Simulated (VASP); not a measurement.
# CuF2: cell size against the level of theory, part 2 of 3

Aim: relax CuF2 at several levels and hold each cell against experiment. The start is a cell from a database of measured crystal structures.

VASP 6.6.1, plane waves and PAW; the level of theory is named at each step.

Still holding for the runs below: This run has no spin polarisation, although Cu can carry a moment. The k-mesh is coarse for a metal. Oxides and halides of Cu are often magnetic insulators, and a metal at this level, without U or exact exchange, may be an artefact.

So far. Step 2 (Relaxation with PBEsol): It ends with a largest force of 0.005 eV/Å and a pressure of 0.01 GPa. The volume lies -3.3 % from that of the database's start, which holds the thermal and zero-point expansion of its experiment. The conventional cell has a = 3.145, b = 4.624 and c = 5.436 Å.

### 3. Relaxation with LDA

This step: LDA, no spin polarisation; plane waves and PAW (Cu, F) (VASP 6.6.1).

LDA, the lowest rung, knows the local density alone.

INCAR reads:

```
SYSTEM = CuF2
PREC = Accurate
ENCUT = 560
EDIFF = 1E-06
NELM = 100
ISMEAR = -1
SIGMA = 0.05
LREAL = .FALSE.
ALGO = Normal
GGA = CA
NBANDS = 31
LASPH = .TRUE.
LORBIT = 11
LWAVE = .FALSE.
LCHARG = .FALSE.
KPAR = 2
IBRION = 2
NSW = 60
ISIF = 3
EDIFFG = -0.01
```

POSCAR reads:

```
CuF2
1.0
    3.3090000000      0.0000000000      0.0000000000
    0.0000000000      4.5690000000      0.0000000000
   -2.7704530009      0.0000000000      4.5908206423
Cu F
2 4
Direct
    0.0000000000      0.0000000000      0.0000000000
    0.0000000000      0.5000000000      0.5000000000
    0.2558000000      0.2968000000      0.2951000000
    0.7442000000      0.7968000000      0.2049000000
    0.7442000000      0.7032000000      0.7049000000
    0.2558000000      0.2032000000      0.7951000000
```

KPOINTS reads:

```
Automatic mesh
0
Gamma
7 4 4
0 0 0
```

Potentials, in the order of the species: Cu and F (PBE family, release 64).

Command:

```sh
> mpirun -np 2 vasp_std
```

What it wrote:

```text
[banner, memory and clock lines left out]
running    2 mpi-ranks, on    1 nodes
 distrk:  each k-point on    1 cores,    2 groups
 distr:  one band on    1 cores,    1 groups

 POSCAR found type information on POSCAR CuF
 POSCAR found :  2 types and       6 ions
 [... a notice as in an earlier step ...]

 LDA part: xc-table for (Slater(with rela. corr.)+CA(PZ))
 , standard interpolation
 POSCAR, INCAR and KPOINTS ok, starting setup
 FFT: planning ... GRIDC
 FFT: planning ... GRID_SOFT
 FFT: planning ... GRID
 WAVECAR not read
 entering main loop
       N       E                     dE             d eps       ncg     rms          rms(c)
DAV:   1     0.630429170849E+03    0.63043E+03   -0.26255E+04  2885   0.242E+03
DAV:   2     0.580982009089E+02   -0.57233E+03   -0.52971E+03  3014   0.534E+02
DAV:   3    -0.297146935654E+02   -0.87813E+02   -0.85035E+02  3551   0.231E+02
DAV:   4    -0.331968249940E+02   -0.34821E+01   -0.34534E+01  3728   0.485E+01
DAV:   5    -0.332590955777E+02   -0.62271E-01   -0.62231E-01  3463   0.603E+00    0.148E+01
DAV:   6    -0.288311039012E+02    0.44280E+01   -0.38204E+01  4009   0.113E+02    0.851E+00
DAV:   7    -0.276709829376E+02    0.11601E+01   -0.58821E+00  3657   0.101E+02    0.278E+00
DAV:   8    -0.276635479297E+02    0.74350E-02   -0.12041E+00  4128   0.913E+00    0.117E+00
DAV:   9    -0.276178980494E+02    0.45650E-01   -0.62762E-02  4981   0.693E+00    0.275E-01
DAV:  10    -0.276186759854E+02   -0.77794E-03   -0.26451E-02  4304   0.261E+00    0.107E-01
DAV:  11    -0.276184932621E+02    0.18272E-03   -0.52223E-04  4373   0.556E-01    0.337E-02
DAV:  12    -0.276184934666E+02   -0.20450E-06   -0.10120E-04  3806   0.967E-02    0.907E-03
DAV:  13    -0.276184943334E+02   -0.86678E-06   -0.61814E-06  2973   0.797E-02
   1 F= -.27618494E+02 E0= -.27595941E+02  d E =-.276185E+02
 curvature:   0.00 expect dE= 0.000E+00 dE for cont linesearch  0.000E+00
 trial: gam= 0.00000 g(F)=  0.459E-02 g(S)=  0.277E+00 ort = 0.000E+00 (trialstep = 0.100E+01)
 search vector abs. value=  0.281E+00
 bond charge predicted
       N       E                     dE             d eps       ncg     rms          rms(c)
DAV:   1    -0.318264153278E+02   -0.42079E+01   -0.81667E+01  3839   0.125E+02    0.159E+01
DAV:   2    -0.279915704708E+02    0.38348E+01   -0.18197E+01  3846   0.649E+01    0.314E+00
DAV:   3    -0.278041389986E+02    0.18743E+00   -0.75968E-01  4137   0.233E+01    0.206E+00
DAV:   4    -0.277496562793E+02    0.54483E-01   -0.73225E-02  4234   0.743E+00    0.115E+00
DAV:   5    -0.277163654775E+02    0.33291E-01   -0.46953E-02  4533   0.410E+00    0.367E-01
DAV:   6    -0.277141930449E+02    0.21724E-02   -0.10362E-02  4572   0.185E+00    0.485E-02
DAV:   7    -0.277143049719E+02   -0.11193E-03   -0.13673E-03  3083   0.303E-01    0.421E-02
DAV:   8    -0.277142878154E+02    0.17157E-04   -0.66436E-05  3499   0.688E-02    0.144E-02
DAV:   9    -0.277142853780E+02    0.24374E-05   -0.14844E-05  4068   0.373E-02    0.183E-03
DAV:  10    -0.277142854058E+02   -0.27806E-07   -0.48944E-07  1846   0.946E-03
   2 F= -.27714285E+02 E0= -.27694181E+02  d E =-.957911E-01
[... from here on, the cycles between the ionic steps are left out ...]
   3 F= -.27727195E+02 E0= -.27706477E+02  d E =-.108701E+00
   4 F= -.27734365E+02 E0= -.27713317E+02  d E =-.716933E-02
   5 F= -.27751297E+02 E0= -.27729475E+02  d E =-.241022E-01
   6 F= -.27764281E+02 E0= -.27742171E+02  d E =-.370861E-01
   7 F= -.27767361E+02 E0= -.27744451E+02  d E =-.307969E-02
   8 F= -.27768127E+02 E0= -.27745508E+02  d E =-.384597E-02
   9 F= -.27770609E+02 E0= -.27747887E+02  d E =-.248190E-02
  10 F= -.27773229E+02 E0= -.27750248E+02  d E =-.510127E-02
  11 F= -.27773490E+02 E0= -.27750341E+02  d E =-.536235E-02
  12 F= -.27774170E+02 E0= -.27750912E+02  d E =-.680159E-03
  13 F= -.27774227E+02 E0= -.27751000E+02  d E =-.737483E-03
  14 F= -.27774773E+02 E0= -.27751691E+02  d E =-.545559E-03
  15 F= -.27774776E+02 E0= -.27751684E+02  d E =-.548738E-03
  16 F= -.27775152E+02 E0= -.27751798E+02  d E =-.375830E-03
  17 F= -.27775281E+02 E0= -.27751757E+02  d E =-.505247E-03
  18 F= -.27775373E+02 E0= -.27751507E+02  d E =-.596645E-03
  19 F= -.27775575E+02 E0= -.27751493E+02  d E =-.202624E-03
  20 F= -.27775616E+02 E0= -.27751434E+02  d E =-.243730E-03
  21 F= -.27775590E+02 E0= -.27751204E+02  d E =-.217736E-03
  22 F= -.27775624E+02 E0= -.27751382E+02  d E =-.251129E-03
  23 F= -.27775690E+02 E0= -.27751336E+02  d E =-.664573E-04
 trial-energy change:   -0.000066  1 .order   -0.000068   -0.000079   -0.000057
 step:   3.0881(harm=  3.0881)  dis= 0.00152  next Energy=   -27.775763 (dE=-0.139E-03)
 bond charge predicted
       N       E                     dE             d eps       ncg     rms          rms(c)
DAV:   1    -0.277762380121E+02   -0.54781E-03   -0.14929E-01  2996   0.309E+00    0.237E-01
DAV:   2    -0.277759933213E+02    0.24469E-03   -0.63933E-03  4375   0.903E-01    0.110E-01
DAV:   3    -0.277757715168E+02    0.22180E-03   -0.18799E-04  4302   0.199E-01    0.378E-02
DAV:   4    -0.277757442278E+02    0.27289E-04   -0.49493E-05  4438   0.143E-01    0.778E-03
DAV:   5    -0.277757434611E+02    0.76665E-06   -0.90995E-06  3607   0.562E-02
  24 F= -.27775743E+02 E0= -.27751111E+02  d E =-.119760E-03
 curvature:  -2.15 expect dE=-0.121E-03 dE for cont linesearch -0.566E-06
 trial: gam= 0.71380 g(F)=  0.184E-04 g(S)=  0.376E-04 ort =-0.574E-05 (trialstep = 0.132E+01)
 search vector abs. value=  0.112E-03
 reached required accuracy - stopping structural energy minimisation
```

It took 12 min on 2 MPI ranks of Intel Xeon Platinum 8488C (Sapphire Rapids), shared host; peak memory 0.46 GiB; 24 min of CPU time.

From OUTCAR (step 3):

```text
 Found     45 irreducible k-points:

   NELECT =      50.0000    total number of electrons

 E-fermi :   2.1024

 k-point     1 :       0.0000    0.0000    0.0000
  band No.  band energies     occupation
    ...
     21       0.3226      2.00000
     22       0.7450      2.00000
     23       1.2366      2.00000
     24       2.1184      0.84157
     25       2.1305      0.72626
     26       2.7348      0.00001
     27       5.2986      0.00000
     28      10.9598      0.00000
     29      10.9609      0.00000
     30      12.0513      0.00000
    ...

 k-point     2 :       0.1429    0.0000    0.0000
  band No.  band energies     occupation
    ...
     21       0.5227      2.00000
     22       1.0161      2.00000
     23       1.1580      2.00000
     24       1.8637      1.98325
     25       1.9316      1.93636
     26       2.6225      0.00006
     27       6.1649      0.00000
     28      11.0196      0.00000
     29      11.6614      0.00000
     30      12.4764      0.00000
    ...

  Total       -0.0366539     -0.0002624     -0.0463610      0.0000000      0.0000000     -0.0243494
  in kB       -0.9250894     -0.0066233     -1.1700815      0.0000000      0.0000000     -0.6145417
  external PRESSURE =      -0.7005981 kB  Pullay stress =       0.0000000 kB

  energy-cutoff  :      560.00
  volume of cell :       63.48
      direct lattice vectors                 reciprocal lattice vectors
     3.064684383  0.000000000 -0.137129579     0.335124471  0.000000000  0.197264035
     0.000000000  4.544429838  0.000000000     0.000000000  0.220049607  0.000000000
    -2.755596211  0.000000000  4.681379071     0.009816654  0.000000000  0.219390636

 POSITION                                       TOTAL-FORCE (eV/Angst)
 -----------------------------------------------------------------------------------
      0.00000      4.54443      0.00000         0.000000      0.000000      0.000000
     -1.37780      2.27221      2.34069        -0.000000      0.000000      0.000000
      0.05640      1.34835      1.34486         0.002389     -0.007646     -0.005599
      1.63048      3.62057      0.85870        -0.002389     -0.007646      0.005599
      0.25268      3.19608      3.19939        -0.002389      0.007646      0.005599
     -1.32139      0.92386      3.68555         0.002389      0.007646     -0.005599
 -----------------------------------------------------------------------------------
    total drift:                               -0.000000      0.000000      0.000000

  FREE ENERGIE OF THE ION-ELECTRON SYSTEM (eV)
  ---------------------------------------------------
  free  energy   TOTEN  =       -27.7757434611 eV

  energy  without entropy=      -27.7264779941  energy(sigma->0) =      -27.75111073

 total charge
# of ion       s       p       d       tot
------------------------------------------
    1        0.302   0.365   9.128   9.795
    2        0.302   0.365   9.128   9.795
    3        1.727   4.315   0.000   6.043
    4        1.727   4.315   0.000   6.043
    5        1.727   4.315   0.000   6.043
    6        1.727   4.315   0.000   6.043
--------------------------------------------------
tot          7.512  17.992  18.255  43.760

[... 9 parts as in an earlier step ...]

[... 5 further parts left out ...]
```

CONTCAR:

```
CuF2
   1.00000000000000
     3.0646843834393862    0.0000000000000000   -0.1371295788091355
     0.0000000000000000    4.5444298380335759    0.0000000000000000
    -2.7555962108826209    0.0000000000000000    4.6813790708513894
  Cu              F
     2     4
Direct
     0.0000000000000000    1.0000000000000000    0.0000000000000000
     0.0000000000000000    0.5000000000000000    0.5000000000000000
     0.2841945443753924    0.2967043734079549    0.2956031409825957
     0.7158054556246073    0.7967043734079550    0.2043968590174044
     0.7158054556246073    0.7032956265920450    0.7043968590174047
     0.2841945443753924    0.2032956265920451    0.7956031409825953
```

The PAW data sets were made with PBE, though LDA sets exist; this is a small mismatch. After so large a change of volume the plane waves of the start cell no longer fit, so the final stress carries a basis-set error.

Relaxation path (22 of 24):

| step | energy less that of the first step (eV) | largest force (eV/Å) | pressure (GPa) | volume (Å³) |
| --- | --- | --- | --- | --- |
| 1 | 0.0000 | 0.1542 | -7.76 | 69.41 |
| 2 | -0.0958 | 0.1603 | 3.01 | 63.93 |
| 3 | -0.1087 | 0.0714 | -0.10 | 65.27 |
| 4 | -0.1159 | 0.0677 | -0.16 | 65.08 |
| 5 | -0.1328 | 0.0672 | 0.03 | 64.50 |
| 6 | -0.1458 | 0.0895 | 1.25 | 63.26 |
| 8 | -0.1496 | 0.0661 | -0.28 | 63.85 |
| 9 | -0.1521 | 0.0559 | -0.19 | 63.77 |
| 10 | -0.1547 | 0.0463 | 0.03 | 63.61 |
| 11 | -0.1550 | 0.0445 | 0.25 | 63.53 |
| 12 | -0.1557 | 0.0078 | -0.49 | 63.79 |
| 13 | -0.1557 | 0.0157 | -0.30 | 63.73 |
| 14 | -0.1563 | 0.0214 | 0.16 | 63.49 |
| 15 | -0.1563 | 0.0204 | 0.12 | 63.51 |
| 16 | -0.1567 | 0.0193 | -0.02 | 63.54 |
| 17 | -0.1568 | 0.0196 | -0.11 | 63.56 |
| 19 | -0.1571 | 0.0139 | -0.06 | 63.49 |
| 20 | -0.1571 | 0.0106 | 0.02 | 63.45 |
| 21 | -0.1571 | 0.0047 | 0.21 | 63.36 |
| 22 | -0.1571 | 0.0089 | 0.06 | 63.42 |
| 23 | -0.1572 | 0.0040 | 0.04 | 63.44 |
| 24 | -0.1572 | 0.0098 | -0.07 | 63.48 |

```
     cell as run  before   after  change
           a (Å)   3.309   3.068  -7.3 %
           b (Å)   4.569   4.544  -0.5 %
           c (Å)   5.362   5.432  +1.3 %
           β (°)  121.11  123.04  +1.6 %
volume (Å³/atom)   11.57   10.58  -8.5 %
```

The atoms that moved most (Å, as changes of fractional coordinates times the final cell):

| atom | dx | dy | dz | length |
| --- | --- | --- | --- | --- |
| F6 | 0.086 | 0.000 | -0.002 | 0.086 |
| F5 | -0.086 | 0.000 | 0.002 | 0.086 |
| F4 | -0.086 | 0.000 | 0.002 | 0.086 |
| F3 | 0.086 | 0.000 | -0.002 | 0.086 |

Final coordinates:

```
Cu F
1.0
     3.06468    0.00000   -0.13713
     0.00000    4.54443    0.00000
    -2.75560    0.00000    4.68138
Cu F
2 4
Direct
  0.00000 0.00000 0.00000
  0.00000 0.50000 0.50000
  0.28419 0.29670 0.29560
  0.71581 0.79670 0.20440
  0.71581 0.70330 0.70440
  0.28419 0.20330 0.79560
```

Numbers from this step:

| Property | Result |
| --- | --- |
| free energy (TOTEN) | -27.78 eV |
| energy at zero smearing | -27.75 eV |
| Fermi energy | 2.102 eV |
| pressure | -0.07006 GPa |
| SCF cycles over all ionic steps | 167 |

It ends at 10.58 Å³/atom, -8.5 % from the start, with -0.07 GPa left. The conventional cell has a = 3.068, b = 4.544 and c = 5.432 Å.

### 4. Relaxation with PBE

This step: PBE, no spin polarisation; plane waves and PAW (Cu, F) (VASP 6.6.1).

PBE, the usual starting point, adds the gradient of the density.

INCAR, as its differences from that of step 3:

```diff
@@ -9,3 +9,3 @@
 ALGO = Normal
-GGA = CA
+GGA = PE
 NBANDS = 31
```

POSCAR is that of step 3.

KPOINTS is that of step 3.

Command:

```sh
> mpirun -np 2 vasp_std
```

What it wrote:

```text
[banner, memory and clock lines left out]
running    2 mpi-ranks, on    1 nodes
[...]
LDA part: xc-table for (Slater+PW92), standard interpolation
 POSCAR, INCAR and KPOINTS ok, starting setup
[...]
entering main loop
       N       E                     dE             d eps       ncg     rms          rms(c)
DAV:   1     0.642996598475E+03    0.64300E+03   -0.26403E+04  2885   0.243E+03
DAV:   2     0.619590288294E+02   -0.58104E+03   -0.53738E+03  3028   0.540E+02
DAV:   3    -0.257329709466E+02   -0.87692E+02   -0.84980E+02  3461   0.232E+02
DAV:   4    -0.293454166984E+02   -0.36124E+01   -0.35851E+01  3729   0.496E+01
[...]
DAV:  12    -0.235418605650E+02   -0.60560E-04   -0.19595E-04  4289   0.177E-01    0.114E-02
DAV:  13    -0.235418593399E+02    0.12251E-05   -0.79792E-06  2992   0.101E-01    0.282E-03
DAV:  14    -0.235418596141E+02   -0.27425E-06   -0.35014E-06  2705   0.182E-02
   1 F= -.23541860E+02 E0= -.23520040E+02  d E =-.235419E+02
[... from here on, the cycles between the ionic steps are left out ...]
   2 F= -.23572635E+02 E0= -.23549504E+02  d E =-.307755E-01
   3 F= -.23573827E+02 E0= -.23550915E+02  d E =-.319673E-01
   4 F= -.23575981E+02 E0= -.23553219E+02  d E =-.215450E-02
   5 F= -.23580261E+02 E0= -.23557952E+02  d E =-.643420E-02
   6 F= -.23579123E+02 E0= -.23557740E+02  d E =-.529651E-02
   7 F= -.23581349E+02 E0= -.23559426E+02  d E =-.752167E-02
   8 F= -.23582426E+02 E0= -.23560768E+02  d E =-.107718E-02
   9 F= -.23582607E+02 E0= -.23561112E+02  d E =-.125831E-02
  10 F= -.23582727E+02 E0= -.23561456E+02  d E =-.120204E-03
  11 F= -.23582744E+02 E0= -.23561413E+02  d E =-.136586E-03
  12 F= -.23582915E+02 E0= -.23561663E+02  d E =-.171984E-03
  13 F= -.23583237E+02 E0= -.23562212E+02  d E =-.493896E-03
[...]
reached required accuracy - stopping structural energy minimisation
```

Run time: 7.2 min. Hardware: 2 MPI ranks; peak memory 0.5 GiB.

Parts of OUTCAR (step 4):

```text
  Total        0.0507461      0.0013142      0.0344705      0.0000000      0.0000000     -0.0208368
  in kB        1.1199454      0.0290039      0.7607505      0.0000000      0.0000000     -0.4598601
  external PRESSURE =       0.6365666 kB  Pullay stress =       0.0000000 kB

 POSITION                                       TOTAL-FORCE (eV/Angst)
 -----------------------------------------------------------------------------------
      0.00000      0.00000      0.00000         0.000000     -0.000000      0.000000
     -1.37891      2.34674      2.33257         0.000000     -0.000000      0.000000
      0.00014      1.37408      1.36580        -0.001955      0.001959      0.003883
      1.93099      3.72082      0.97610         0.001955      0.001959     -0.003883
      0.55208      3.31940      3.30867         0.001955     -0.001959     -0.003883
     -1.37877      0.97266      3.69837        -0.001955     -0.001959      0.003883
 -----------------------------------------------------------------------------------
    total drift:                                0.000000     -0.000000      0.000000

  FREE ENERGIE OF THE ION-ELECTRON SYSTEM (eV)
  ---------------------------------------------------
  free  energy   TOTEN  =       -23.5832374060 eV

  energy  without entropy=      -23.5411862449  energy(sigma->0) =      -23.56221183

[... 2 parts as in an earlier step ...]

[... 2 further parts left out ...]
[key lines of the parts left out:]
E-fermi :   1.0137
```

Relaxation path:

```csv
step,energy less that of the first step (eV),largest force (eV/Å),pressure (GPa),volume (Å³)
1,0.0000,0.0315,4.05,69.41
2,-0.0308,0.0964,-0.77,72.39
3,-0.0320,0.0788,-0.03,71.88
4,-0.0341,0.0709,-0.03,71.95
5,-0.0384,0.0552,0.02,72.15
6,-0.0373,0.0736,0.07,72.53
7,-0.0395,0.0539,0.03,72.31
8,-0.0406,0.0206,-0.07,72.41
9,-0.0407,0.0176,-0.10,72.47
10,-0.0409,0.0128,0.23,72.32
11,-0.0409,0.0135,0.16,72.36
12,-0.0411,0.0113,0.13,72.42
13,-0.0414,0.0048,0.06,72.60
```

```
     cell as run  before   after  change
           a (Å)   3.309   3.310  +0.0 %
           b (Å)   4.569   4.693  +2.7 %
           c (Å)   5.362   5.419  +1.1 %
           β (°)  121.11  120.43  -0.6 %
volume (Å³/atom)   11.57   12.10  +4.6 %
```

The atoms that moved most (Å, as changes of fractional coordinates times the final cell):

```
atom      dx      dy      dz  length
  F3  -0.033  -0.019  -0.013   0.040
  F6  -0.033   0.019  -0.013   0.040
  F4   0.033  -0.019   0.013   0.040
  F5   0.033   0.019   0.013   0.040
```

The relaxed structure:

```cif
data_structure
_symmetry_space_group_name_H-M 'P 1'
_symmetry_Int_Tables_number 1
_cell_length_a 3.3101
_cell_length_b 4.6935
_cell_length_c 5.4193
_cell_angle_alpha 90.000
_cell_angle_beta 120.428
_cell_angle_gamma 90.000
_cell_volume 72.60
loop_
_atom_site_label
_atom_site_type_symbol
_atom_site_fract_x
_atom_site_fract_y
_atom_site_fract_z
_atom_site_occupancy
Cu1 Cu 0.00000 0.00000 0.00000 1
Cu2 Cu 0.00000 0.50000 0.50000 1
F3 F 0.24356 0.29276 0.29228 1
F4 F 0.75644 0.79276 0.20772 1
F5 F 0.75644 0.70724 0.70772 1
F6 F 0.24356 0.20724 0.79228 1
```

It ends at 12.10 Å³/atom, +4.6 % from the start, with 0.06 GPa left. The conventional cell has a = 3.310, b = 4.693 and c = 5.419 Å.

[end of part 2 of 3]

[Lines on the potential files, build, host, timing and source positions are cut from VASP's logs without a mark.]

[Logs are printed without paths, hosts, clocks, repeated set-up lines and the standing remarks that a program may print on its own settings, such as how far it seeks lower states.]

[Hosts, paths, dates, database ids (printed as entryN), source tags and the programs' standing remarks are cut or masked in the printed files.]

[A measured line is paired with the nearest computed mode of its activity, which favours agreement.]

[In band tables of VASP the shares of atoms and orbitals are scaled to a sum of 1 inside the atoms' spheres.]
